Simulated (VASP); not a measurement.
# Si (I4_1/amd) in VASP: further runs, part 2 of 2

VASP 6.6.1. Earlier steps stand in the parts before.

### Step 3. Single point, r2SCAN (strain -0.0750 x Voigt [0, 0, 1, 0, 0, 0])

POSCAR

```
Si
1.0
    0.0000000000      2.7154700000      2.5118097500
    2.7154700000      0.0000000000      2.5118097500
    2.7154700000      2.7154700000      0.0000000000
Si
2
Direct
    0.5000000000      0.5000000000      0.5000000000
    0.7500000000      0.7500000000      0.7500000000
```

INCAR.step1

```
SYSTEM = Si
PREC     = Accurate       ! precision mode
ENCUT    = 520            ! plane-wave cutoff, eV
ISMEAR   = 0              ! smearing method
SIGMA    = 0.05           ! smearing width, eV
LREAL    = .False.        ! projectors in reciprocal space
LASPH    = .True.         ! aspherical terms in the spheres
NELM     = 60             ! most SCF steps
NBANDS   = 11             ! bands
GGA      = PE             ! functional
ALGO     = Normal         ! electronic algorithm
EDIFF    = 1E-4           ! SCF threshold, eV
LWAVE    = .True.         ! write WAVECAR
LCHARG   = .False.        ! write CHGCAR
```

INCAR.step2

```
SYSTEM = Si
PREC     = Accurate       ! precision mode
ENCUT    = 520            ! plane-wave cutoff, eV
EDIFF    = 1E-7           ! SCF threshold, eV
ISMEAR   = 0              ! smearing method
SIGMA    = 0.05           ! smearing width, eV
LREAL    = .False.        ! projectors in reciprocal space
LASPH    = .True.         ! aspherical terms in the spheres
NELM     = 60             ! most SCF steps
ALGO     = Normal         ! electronic algorithm
ISIF     = 2              ! what is computed and relaxed
LWAVE    = .False.        ! write WAVECAR
LCHARG   = .False.        ! write CHGCAR
METAGGA  = R2SCAN         ! meta-GGA
LMIXTAU  = .True.       
NBANDS   = 11             ! bands
ISTART   = 1
```

KPOINTS

```
regular mesh
0
Gamma
  10 10 10
  0 0 0
```

Potentials or basis: VASP PAW PBE potentials, release 64 (Si).

Started as:

```
cat potpaw_PBE.64/Si/POTCAR > POTCAR
cp INCAR.step1 INCAR
mpirun -np 1 vasp_std > vasp.out
cp INCAR.step2 INCAR
mpirun -np 1 vasp_std > vasp.out
```

OUTCAR:

```text
SYSTEM = Si
   PREC = Accurate
   ENCUT = 520
   EDIFF = 1E-7
   ISMEAR = 0
   LREAL = .False.
   LASPH = .True.
   NELM = 60
   ISIF = 2
   METAGGA = R2SCAN
   ISTART = 1

 ion  position               nearest neighbor table
   1  0.500  0.500  0.500-   2 2.29   2 2.29   2 2.29   2 2.29
   2  0.750  0.750  0.750-   1 2.29   1 2.29   1 2.29   1 2.29

  LATTYP: Found a body centered tetragonal cell.
 ALAT       =     3.8402545022
 C/A-ratio  =     1.3081475452

  Lattice vectors:

 A1 = (   0.0000000000,  -2.7154700000,  -2.5118097500)
 A2 = (   0.0000000000,   2.7154700000,  -2.5118097500)
 A3 = (   2.7154700000,   0.0000000000,   2.5118097500)

Analysis of symmetry for initial positions (statically):
=====================================================================
 Subroutine PRICEL returns:
 Original cell was already a primitive cell.

 Routine SETGRP: Setting up the symmetry group for a
 body centered tetragonal supercell.

 Subroutine GETGRP returns: Found 16 space group operations
 (whereof  8 operations were pure point group operations)
 out of a pool of 16 trial point group operations.

The static configuration has the point symmetry D_2d.
 The point group associated with its full space group is D_4h.
[... 175 lines left out ...]
      5       9.1853      0.00000
      6       9.4941      0.00000
      7       9.4941      0.00000
      8      11.4671      0.00000
      9      13.9670      0.00000
     10      15.3930      0.00000
     11      15.6586      0.00000
[... 309 lines left out ...]
 k-point    24 :       0.4000    0.3000    0.0000
  band No.  band energies     occupation
      1      -3.8947      2.00000
      2       1.1061      2.00000
      3       3.1780      2.00000
      4       3.4157      2.00000
      5       7.2360      0.00000
      6       8.7525      0.00000
      7      14.2333      0.00000
      8      14.4979      0.00000
      9      17.6886      0.00000
     10      19.4959      0.00000
     11      20.4444      0.00000

 [... further k-points ...]

------------------------ aborting loop because EDIFF is reached ----------------------------------------

  FORCE on cell =-STRESS in cart. coord.  units (eV):
  Direction    XX          YY          ZZ          XY          YZ          ZX
  --------------------------------------------------------------------------------------
  -------------------------------------------------------------------------------------
  Total        1.6066857      1.6066857      3.2352910      0.0000000      0.0000000      0.0000000
  in kB       69.4919895     69.4919895    139.9320442      0.0000000      0.0000000      0.0000000
  external PRESSURE =      92.9720077 kB  Pullay stress =       0.0000000 kB

 VOLUME and BASIS-vectors are now :
 -----------------------------------------------------------------------------
  energy-cutoff  :      520.00
  volume of cell :       37.04
      direct lattice vectors                 reciprocal lattice vectors
     0.000000000  2.715470000  2.511809750    -0.184130187  0.184130187  0.199059662
     2.715470000  0.000000000  2.511809750     0.184130187 -0.184130187  0.199059662
     2.715470000  2.715470000  0.000000000     0.184130187  0.184130187 -0.199059662

 POSITION                                       TOTAL-FORCE (eV/Angst)
 -----------------------------------------------------------------------------------
      2.71547      2.71547      2.51181         0.000000      0.000000      0.000000
      4.07320      4.07320      3.76771        -0.000000     -0.000000     -0.000000
 -----------------------------------------------------------------------------------
    total drift:                                0.000000      0.000000     -0.000000

  FREE ENERGIE OF THE ION-ELECTRON SYSTEM (eV)
  ---------------------------------------------------
  free  energy   TOTEN  =       -17.4158158356 eV

  energy  without entropy=      -17.4157572481  energy(sigma->0) =      -17.41578654
```

OUTCAR.step1:

```text
SYSTEM = Si
   PREC = Accurate
   ENCUT = 520
   ISMEAR = 0
   LREAL = .False.
   LASPH = .True.
[... 560 lines left out ...]
      2.71547      2.71547      2.51181         0.000000      0.000000      0.000000
      4.07320      4.07320      3.76771        -0.000000     -0.000000      0.000000
 -----------------------------------------------------------------------------------
    total drift:                                0.000000      0.000000     -0.000000

  FREE ENERGIE OF THE ION-ELECTRON SYSTEM (eV)
  ---------------------------------------------------
  free  energy   TOTEN  =       -10.6907734412 eV

  energy  without entropy=      -10.6906383939  energy(sigma->0) =      -10.69070592
```

OSZICAR.step1:

```text
N       E                     dE             d eps       ncg     rms          rms(c)
DAV:   1     0.867865313694E+01    0.86787E+01   -0.34131E+03  2244   0.599E+02
DAV:   2    -0.103552086013E+02   -0.19034E+02   -0.18355E+02  2906   0.889E+01
DAV:   3    -0.109138189904E+02   -0.55861E+00   -0.55676E+00  2883   0.135E+01
DAV:   4    -0.109178107495E+02   -0.39918E-02   -0.39913E-02  2666   0.142E+00
DAV:   5    -0.109178481512E+02   -0.37402E-04   -0.37401E-04  2883   0.130E-01    0.537E+00
DAV:   6    -0.107583443199E+02    0.15950E+00   -0.97069E-02  2522   0.128E+00    0.329E+00
DAV:   7    -0.106895484802E+02    0.68796E-01   -0.17437E-01  2585   0.182E+00    0.267E-01
DAV:   8    -0.106905983720E+02   -0.10499E-02   -0.71225E-03  2567   0.463E-01    0.893E-02
DAV:   9    -0.106907487677E+02   -0.15040E-03   -0.15662E-04  2785   0.822E-02    0.678E-02
DAV:  10    -0.106907734412E+02   -0.24674E-04   -0.28326E-05  1504   0.297E-02
   1 F= -.10690773E+02 E0= -.10690706E+02  d E =-.135047E-03
```

It took 76 s on 1 thread of Intel Xeon 6975P-C (Granite Rapids), shared host; peak memory 0.17 GiB.

What came out:

```
Free energy            : -17.4158 eV
Pressure               : 9.3 GPa
Band gap on the k mesh : zero (band 4 reaches 6.94 eV, above the bottom of band 5 at 6.70 eV)
```

Levels at points of the mesh, in eV from the Fermi level:
```tsv
k point	band 1	band 2	band 3	band 4	band 5	band 6	band 7	band 8	band 9
(0.00, 0.00, 0.00)	-13.23	-0.31	-0.31	0.24	2.49	2.80	2.80	4.77	7.27
(0.50, 0.00, 0.00)	-10.56	-7.79	-1.87	-1.08	1.79	3.08	4.05	8.43	10.68
(0.50, 0.50, 0.00)	-8.20	-8.20	-3.79	-3.79	0.18	0.18	11.31	11.31	11.95
(0.50, 0.00, 0.50)	-8.74	-8.74	-3.11	-3.11	0.88	0.88	10.53	10.53	12.58
```

Caveat: the cell differs from its parent crystal (strain -0.0750 x Voigt [0, 0, 1, 0, 0, 0]); the PAW data sets were made with another functional, which shifts forces and pressure a little.
